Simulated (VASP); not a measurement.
# ZrTi2 (P1) in VASP: further runs

Runs on ZrTi2. Level: PBEsol. Tasks: single point.

Everything below comes from runs of VASP 6.6.1. Logs are shortened: lines on timing, memory, paths and dates and some standing lists are left out, and cuts for length are marked.

### 1 The cell of the first run

The typed cell holds 3 atoms: a = 4.704 Å, b = 4.773 Å, c = 2.904 Å, α = 90.14°, β = 89.54°, γ = 120.88°.

### 2 Single point, PBEsol

INCAR

```
SYSTEM = ZrTi2
ALGO = Normal
EDIFF = 1E-6
ENCUT = 520
GGA = PS
ISIF = 2
ISMEAR = 1
LASPH = .TRUE.
LCHARG = .TRUE.
LELF = .TRUE.
LREAL = .FALSE.
LVHAR = .TRUE.
LWAVE = .FALSE.
NBANDS = 25
NELM = 80
PREC = Accurate
SIGMA = 0.05
```

KPOINTS

```
k-points
0
G
  5 5 7
  0 0 0
```

POSCAR

```
ZrTi2
1.0
    4.7037500000     -0.0563000000      0.0187500000
   -2.4006300000      4.1257400000     -0.0056700000
    0.0119200000      0.0027200000      2.9037900000
Zr Ti
1 2
Direct
    0.9901800000      0.9909500000      0.9982100000
    0.6707014240      0.3429016176      0.5016234446
    0.3365000000      0.6670100000      0.4956000000
```

Potentials or basis: VASP PAW PBE potentials, release 64 (Zr_sv, Ti_sv).

Launch:

```
cat potpaw_PBE.64/Zr_sv/POTCAR potpaw_PBE.64/Ti_sv/POTCAR > POTCAR
mpirun -np 1 vasp_std > vasp.out
```

OUTCAR:

```text
SYSTEM = ZrTi2
   EDIFF = 1E-6
   ENCUT = 520
   GGA = PS
   ISIF = 2
   ISMEAR = 1
   LASPH = .TRUE.
   LREAL = .FALSE.
   NELM = 80
   PREC = Accurate

 ion  position               nearest neighbor table
   1  0.990  0.991  0.998-   3 3.00   2 3.02   3 3.03   2 3.03   2 3.09   3 3.12   2 3.12   2 3.12
                             3 3.13   3 3.13   3 3.13   2 3.13
   2  0.671  0.343  0.502-   3 2.69   3 2.71   3 2.77   1 3.02   1 3.03   1 3.09   1 3.12   1 3.12
                             1 3.13
   3  0.337  0.667  0.496-   2 2.69   2 2.71   2 2.77   1 3.00   1 3.03   1 3.12   1 3.13   1 3.13
                             1 3.13

  LATTYP: Found a triclinic cell.
 ALAT       =     5.5811483559
 B/A-ratio  =     1.4684726003
 C/A-ratio  =     0.5202900110
 COS(alpha) =     0.0017919105
 COS(beta)  =     0.5182008664
 COS(gamma) =     0.7452241088

  Lattice vectors:

 A1 = (   2.3887100000,  -4.1284600000,  -2.8981200000)
 A2 = (   0.0975100000,  -8.1951800000,  -0.0074100000)
 A3 = (  -0.0119200000,  -0.0027200000,  -2.9037900000)

Analysis of symmetry for initial positions (statically):
=====================================================================
 Subroutine PRICEL returns:
 Original cell was already a primitive cell.

 Routine SETGRP: Setting up the symmetry group for a
 triclinic supercell.

 Subroutine GETGRP returns: Found  1 space group operations
 (whereof  1 operations were pure point group operations)
 out of a pool of  2 trial point group operations.

The static configuration has the point symmetry C_1 .

Analysis of symmetry for dynamics (positions and initial velocities):
=====================================================================
 Subroutine PRICEL returns:
 Original cell was already a primitive cell.

 Routine SETGRP: Setting up the symmetry group for a
 triclinic supercell.

 Subroutine GETGRP returns: Found  1 space group operations
 (whereof  1 operations were pure point group operations)
 out of a pool of  2 trial point group operations.

The dynamic configuration has the point symmetry C_1 .

 Subroutine INISYM returns: Found  1 space group operations
 (whereof  1 operations are pure point group operations),
 and found     1 'primitive' translations

----------------------------------------------------------------------------------------

                                     Primitive cell

  volume of cell :      55.9588

  direct lattice vectors                    reciprocal lattice vectors
     4.703750000 -0.056300000  0.018750000     0.214091315  0.124571202 -0.000995527
    -2.400630000  4.125740000 -0.005670000     0.002922406  0.244080880 -0.000240629
     0.011920000  0.002720000  2.903790000    -0.001376698 -0.000327769  0.344383479

  length of vectors
     4.704124288  4.773341292  2.903815739     0.247697531  0.244098493  0.344386386

  position of ions in fractional coordinates (direct lattice)
     0.990180000  0.990950000  0.998210000
     0.670701424  0.342901618  0.501623445
     0.336500000  0.667010000  0.495600000

  ion indices of the primitive-cell ions
   primitive index   ion index
                 1           1
                 2           2
                 3           3

----------------------------------------------------------------------------------------

 KPOINTS: k-points

Automatic generation of k-mesh.
 Grid dimensions read from file:
 generate k-points for:    5    5    7

 Generating k-lattice:

  Cartesian coordinates                     Fractional coordinates (reciprocal lattice)
     0.042818263  0.024914240 -0.000199105     0.200000000 -0.000000000  0.000000000
     0.000584481  0.048816176 -0.000048126     0.000000000  0.200000000 -0.000000000
    -0.000196671 -0.000046824  0.049197640    -0.000000000  0.000000000  0.142857143

  Length of vectors
     0.049539506  0.048819699  0.049198055

  Shift w.r.t. Gamma in fractional coordinates (k-lattice)
     0.000000000  0.000000000  0.000000000

 Subroutine IBZKPT returns following result:
 ===========================================

 Found     88 irreducible k-points:

 Following reciprocal coordinates:
            Coordinates               Weight
  0.000000  0.000000  0.000000      1.000000
  0.200000 -0.000000  0.000000      2.000000
  0.400000 -0.000000  0.000000      2.000000
 -0.000000  0.200000  0.000000      2.000000
  0.200000  0.200000  0.000000      2.000000
  0.400000  0.200000  0.000000      2.000000
[... 16 lines left out ...]
 -0.200000  0.200000  0.142857      2.000000
 -0.000000  0.400000  0.142857      2.000000
 [... further k-points ...]
   k-points           NKPTS =     88   k-points in BZ     NKDIM =     88   number of bands    NBANDS=     25
   number of dos      NEDOS =    301   number of ions     NIONS =      3
   total plane-waves  NPLWV =  31104
   dimension x,y,z NGX =    36 NGY =   36 NGZ =   24
   dimension x,y,z NGXF=    72 NGYF=   72 NGZF=   48
   ions per type =               1   2
   NGX,Y,Z   is equivalent  to a cutoff of  12.72, 12.54, 13.74 a.u.
   NGXF,Y,Z  is equivalent  to a cutoff of  25.45, 25.08, 27.48 a.u.
 SYSTEM =  ZrTi2
   PREC   = accura    normal or accurate (medium, high low for compatibility)
   ISTART =      0    job   : 0-new  1-cont  2-samecut
   ICHARG =      2    charge: 1-file 2-atom 10-const
   ISPIN  =      1    spin polarized calculation?
   LNONCOLLINEAR =      F non collinear calculations
   LSORBIT =      F    spin-orbit coupling
   LASPH  =      T    aspherical Exc in radial PAW
   ENCUT  =  520.0 eV  38.22 Ry    6.18 a.u.   8.75  8.88  5.40*2*pi/ulx,y,z
   NELM   =     80;   NELMIN=  2; NELMDL= -5     # of ELM steps
   EDIFF  = 0.1E-05   stopping-criterion for ELM
   LREAL  =      F    real-space projection
   EDIFFG = 0.1E-04   stopping-criterion for IOM
   NSW    =      0    number of steps for IOM
   IBRION =     -1    ionic relax: 0-MD 1-quasi-New 2-CG
   NFREE  =      0    steps in history (QN), initial steepest desc. (CG)
   ISIF   =      2    stress and relaxation
   ISYM   =      2    0-nonsym 1-usesym 2-fastsym
   POTIM  = 0.5000    time-step for ionic-motion
   TEBEG  =    0.0;   TEEND  =   0.0 temperature during run
   PSTRESS=    0.0 pullay stress
   NELECT =      36.0000    total number of electrons
   NUPDOWN=      -1.0000    fix difference up-down
   EMIN   =  10.00;   EMAX   =-10.00  energy-range for DOS
   EFERMI =   0.00;   METHOD = LEGACY
   ISMEAR =     1;   SIGMA  =   0.05  broadening in eV -4-tet -1-fermi 0-gaus
   EFERMI_NEDOS =   21; number of points for ismear=-14 and -15
   IALGO  =     38    algorithm
   IMIX   =      4    mixing-type and parameters
     AMIX     =   0.40;   BMIX     =  1.00
     AMIX_MAG =   1.60;   BMIX_MAG =  1.00
  volume/ion in A,a.u.               =      18.65       125.88
  Fermi-wavevector in a.u.,A,eV,Ry     =   1.413252  2.670658 27.174644  1.997280
  Thomas-Fermi vector in A             =   2.534916
   LORBIT       =      0    0 simple, 1 ext, 2 COOP (PROOUT), +10 PAW based schemes
   GGA     = PS    functional components
   LHFCALC =     F    Hartree Fock is set to
   AEXX    =    0.0000 exact exchange contribution
   IVDW    =     0    specifies the selected vdW correction
   LEPSILON=     F    determine dielectric tensor
   LRPA    =     F    only Hartree local field effects (RPA)
 non-spin polarized calculation
 Methfessel and Paxton  Order N= 1 SIGMA  =   0.05
  energy-cutoff  :      520.00
  volume of cell :       55.96
 maximum number of plane-waves:      1520
   NGX = 17   NGY = 17   NGZ = 11

 number of electron      36.0000002 magnetization

 Free energy of the ion-electron system (eV)
  ---------------------------------------------------
  ext. energy  EPLUGINS =         0.00000000
  ---------------------------------------------------
  free energy    TOTEN  =       -25.64249882 eV

  energy without entropy =      -25.64304825  energy(sigma->0) =      -25.64268197

 E-fermi :   8.7736     XC(G=0): -11.6270

 val. band max:        8.7718323357   @ k =   0.2000   0.4000   0.2857
 cond. band min:       8.8032113466   @ k =   0.4000  -0.4000   0.1429
 fundamental gap:      0.0313790109
 Fermi energy:         8.7736462993

 k-point     1 :       0.0000    0.0000    0.0000
  band No.  band energies     occupation
      1     -47.6800      2.00000
      2     -47.5475      2.00000
      3     -39.5856      2.00000
      4     -24.2083      2.00000
      5     -24.1740      2.00000
      6     -23.8512      2.00000
[... 17 lines left out ...]
     24      10.5368      0.00000
     25      10.9429      0.00000

 k-point     2 :       0.2000   -0.0000    0.0000
  band No.  band energies     occupation
      1     -47.6682      2.00000
      2     -47.5594      2.00000
      3     -39.5860      2.00000
      4     -24.2031      2.00000
      5     -24.1763      2.00000
      6     -23.8425      2.00000
[... 17 lines left out ...]
     24      10.4547      0.00000
     25      11.4091      0.00000

 k-point     3 :       0.4000   -0.0000    0.0000
  band No.  band energies     occupation
      1     -47.6393      2.00000
      2     -47.5884      2.00000
      3     -39.5868      2.00000
      4     -24.2275      2.00000
      5     -24.1248      2.00000
      6     -23.8367      2.00000
[... 17 lines left out ...]
     24      11.2275      0.00000
     25      11.4087      0.00000

 k-point     4 :      -0.0000    0.2000    0.0000
  band No.  band energies     occupation
      1     -47.6702      2.00000
      2     -47.5574      2.00000
      3     -39.5860      2.00000
      4     -24.2235      2.00000
      5     -24.1500      2.00000
      6     -23.8438      2.00000
[... 17 lines left out ...]
     24      10.6172      0.00000
     25      11.3438      0.00000

 k-point     5 :       0.2000    0.2000    0.0000
  band No.  band energies     occupation
      1     -47.6507      2.00000
      2     -47.5770      2.00000
      3     -39.5866      2.00000
      4     -24.2367      2.00000
      5     -24.1126      2.00000
      6     -23.8619      2.00000
[... 17 lines left out ...]
     24      11.0890      0.00000
     25      11.3067      0.00000

 k-point     6 :       0.4000    0.2000    0.0000
  band No.  band energies     occupation
      1     -47.6225      2.00000
      2     -47.6053      2.00000
      3     -39.5870      2.00000
      4     -24.2412      2.00000
      5     -24.0671      2.00000
      6     -23.9037      2.00000
[... 17 lines left out ...]
     24      10.7728      0.00000
     25      11.9005      0.00000
[... 393 lines left out ...]
 k-point    21 :       0.4000    0.2000    0.1429
  band No.  band energies     occupation
      1     -47.6146      2.00000
      2     -47.5975      2.00000
      3     -39.5601      2.00000
      4     -24.2326      2.00000
      5     -24.0583      2.00000
      6     -23.8990      2.00000
[... 17 lines left out ...]
     24      10.9533      0.00000
     25      11.5100      0.00000

 k-point    22 :      -0.4000    0.2000    0.1429
  band No.  band energies     occupation
      1     -47.6389      2.00000
      2     -47.5731      2.00000
      3     -39.5598      2.00000
      4     -24.2136      2.00000
      5     -24.1182      2.00000
      6     -23.8990      2.00000
[... 17 lines left out ...]
     24      10.9520      0.00000
     25      11.2599      0.00000

 k-point    23 :      -0.2000    0.2000    0.1429
  band No.  band energies     occupation
      1     -47.6606      2.00000
      2     -47.5513      2.00000
      3     -39.5594      2.00000
      4     -24.2018      2.00000
      5     -24.1520      2.00000
      6     -23.9150      2.00000
[... 17 lines left out ...]
     24      10.6987      0.00000
     25      11.4354      0.00000

 k-point    24 :      -0.0000    0.4000    0.1429
  band No.  band energies     occupation
      1     -47.6408      2.00000
      2     -47.5711      2.00000
      3     -39.5599      2.00000
      4     -24.2355      2.00000
      5     -24.0808      2.00000
      6     -23.9008      2.00000
[... 17 lines left out ...]
     24      11.0392      0.00000
     25      11.3815      0.00000

 [... further k-points ...]
[... 5 lines left out ...]
  --------------------------------------------------------------------------------------
  -------------------------------------------------------------------------------------
  Total       -0.8047978     -0.8917078      1.4588798      0.4991028     -0.0421399     -0.1324349
  in kB      -23.0424578    -25.5308105     41.7697152     14.2899941     -1.2065237     -3.7917920
  external PRESSURE =      -2.2678510 kB  Pullay stress =       0.0000000 kB

 VOLUME and BASIS-vectors are now :
 -----------------------------------------------------------------------------
  energy-cutoff  :      520.00
  volume of cell :       55.96
      direct lattice vectors                 reciprocal lattice vectors
     4.703750000 -0.056300000  0.018750000     0.214091315  0.124571202 -0.000995527
    -2.400630000  4.125740000 -0.005670000     0.002922406  0.244080880 -0.000240629
     0.011920000  0.002720000  2.903790000    -0.001376698 -0.000327769  0.344383479

 POSITION                                       TOTAL-FORCE (eV/Angst)
 -----------------------------------------------------------------------------------
      2.29055      4.03537      2.91154         0.128723      0.227035      0.000663
      2.33761      1.37833      1.46724         0.021237     -0.136991     -0.019566
     -0.01252      2.73431      1.44165        -0.149960     -0.090044      0.018903
 -----------------------------------------------------------------------------------
    total drift:                               -0.000078      0.000186      0.000056

  FREE ENERGIE OF THE ION-ELECTRON SYSTEM (eV)
  ---------------------------------------------------
  free  energy   TOTEN  =       -25.6424988225 eV

  energy  without entropy=      -25.6430482549  energy(sigma->0) =      -25.64268197
```

Wall time 80 s (1 thread of AMD EPYC 9R45 (Zen 5), shared host); peak memory 0.23 GiB.

Results:

| Item | Value |
| --- | --- |
| Free energy | -25.6425 eV |
| Pressure | -0.2 GPa |
| Largest force | 0.261 eV/Å |
| Band gap on the k mesh | zero (band 18 reaches 8.91 eV, above the bottom of band 19 at 8.62 eV) |

Forces in eV/Å, atoms in the order of the input:
```
Zr   0.129  0.227  0.001
Ti   0.021 -0.137 -0.020
Ti  -0.150 -0.090  0.019
```

Stress tensor (GPa, compression positive):
```
-2.30  1.43 -0.38
 1.43 -2.55 -0.12
-0.38 -0.12  4.18
```

Caveat: the PAW data sets were made with another functional, which shifts forces and pressure a little.

### 3 Single point, PBEsol

INCAR

```
ALGO = Normal
EDIFF = 1E-6
ENCUT = 520
GGA = PS
ISIF = 2
ISMEAR = 1
LASPH = T
LCHARG = T
LELF = T
LREAL = F
LVHAR = T
LWAVE = F
NBANDS = 25
NELM = 80
PREC = Accurate
SIGMA = 0.05
```

KPOINTS

```
k-points
0
Gamma
  5 5 7
```

POSCAR: that of step 2 with these lines changed.

```diff
@@ -9,3 +9,3 @@
     0.9901800000      0.9909500000      0.9982100000
-    0.6707014240      0.3429016176      0.5016234446
+    0.6657185760      0.3331383824      0.5016365554
     0.3365000000      0.6670100000      0.4956000000
```

Potentials or basis: VASP PAW PBE potentials, release 64 (Zr_sv, Ti_sv).

Launch:

```
cat potpaw_PBE.64/Zr_sv/POTCAR potpaw_PBE.64/Ti_sv/POTCAR > POTCAR
mpirun -np 1 vasp_std > vasp.out
```

It took 83 s on 1 thread of AMD EPYC 9R45 (Zen 5), shared host; peak memory 0.23 GiB.

It converged, with:

| Property | Result |
| --- | --- |
| Free energy | -25.6458 eV |
| Pressure | -0.3 GPa |
| Largest force | 0.193 eV/Å |
| Band gap on the k mesh | zero (band 18 reaches 8.92 eV, above the bottom of band 19 at 8.62 eV) |

Forces on the atoms (eV/Å):
```
Zr   0.132  0.141  0.001
Ti   0.018 -0.038 -0.020
Ti  -0.149 -0.103  0.019
```

Stress tensor (GPa, compression positive):
```
-2.13  1.56 -0.38
 1.56 -2.95 -0.12
-0.38 -0.12  4.20
```

Levels at points of the mesh, in eV from the Fermi level:
| k point | band 16 | band 17 | band 18 | band 19 | band 20 | band 21 |
| --- | --- | --- | --- | --- | --- | --- |
| (0.00, 0.00, 0.00) | -0.94 | -0.42 | -0.19 | -0.16 | 0.71 | 1.23 |

Caveat: the PAW data sets were made with another functional, which shifts forces and pressure a little.

(Continued in part 2 of 2.)
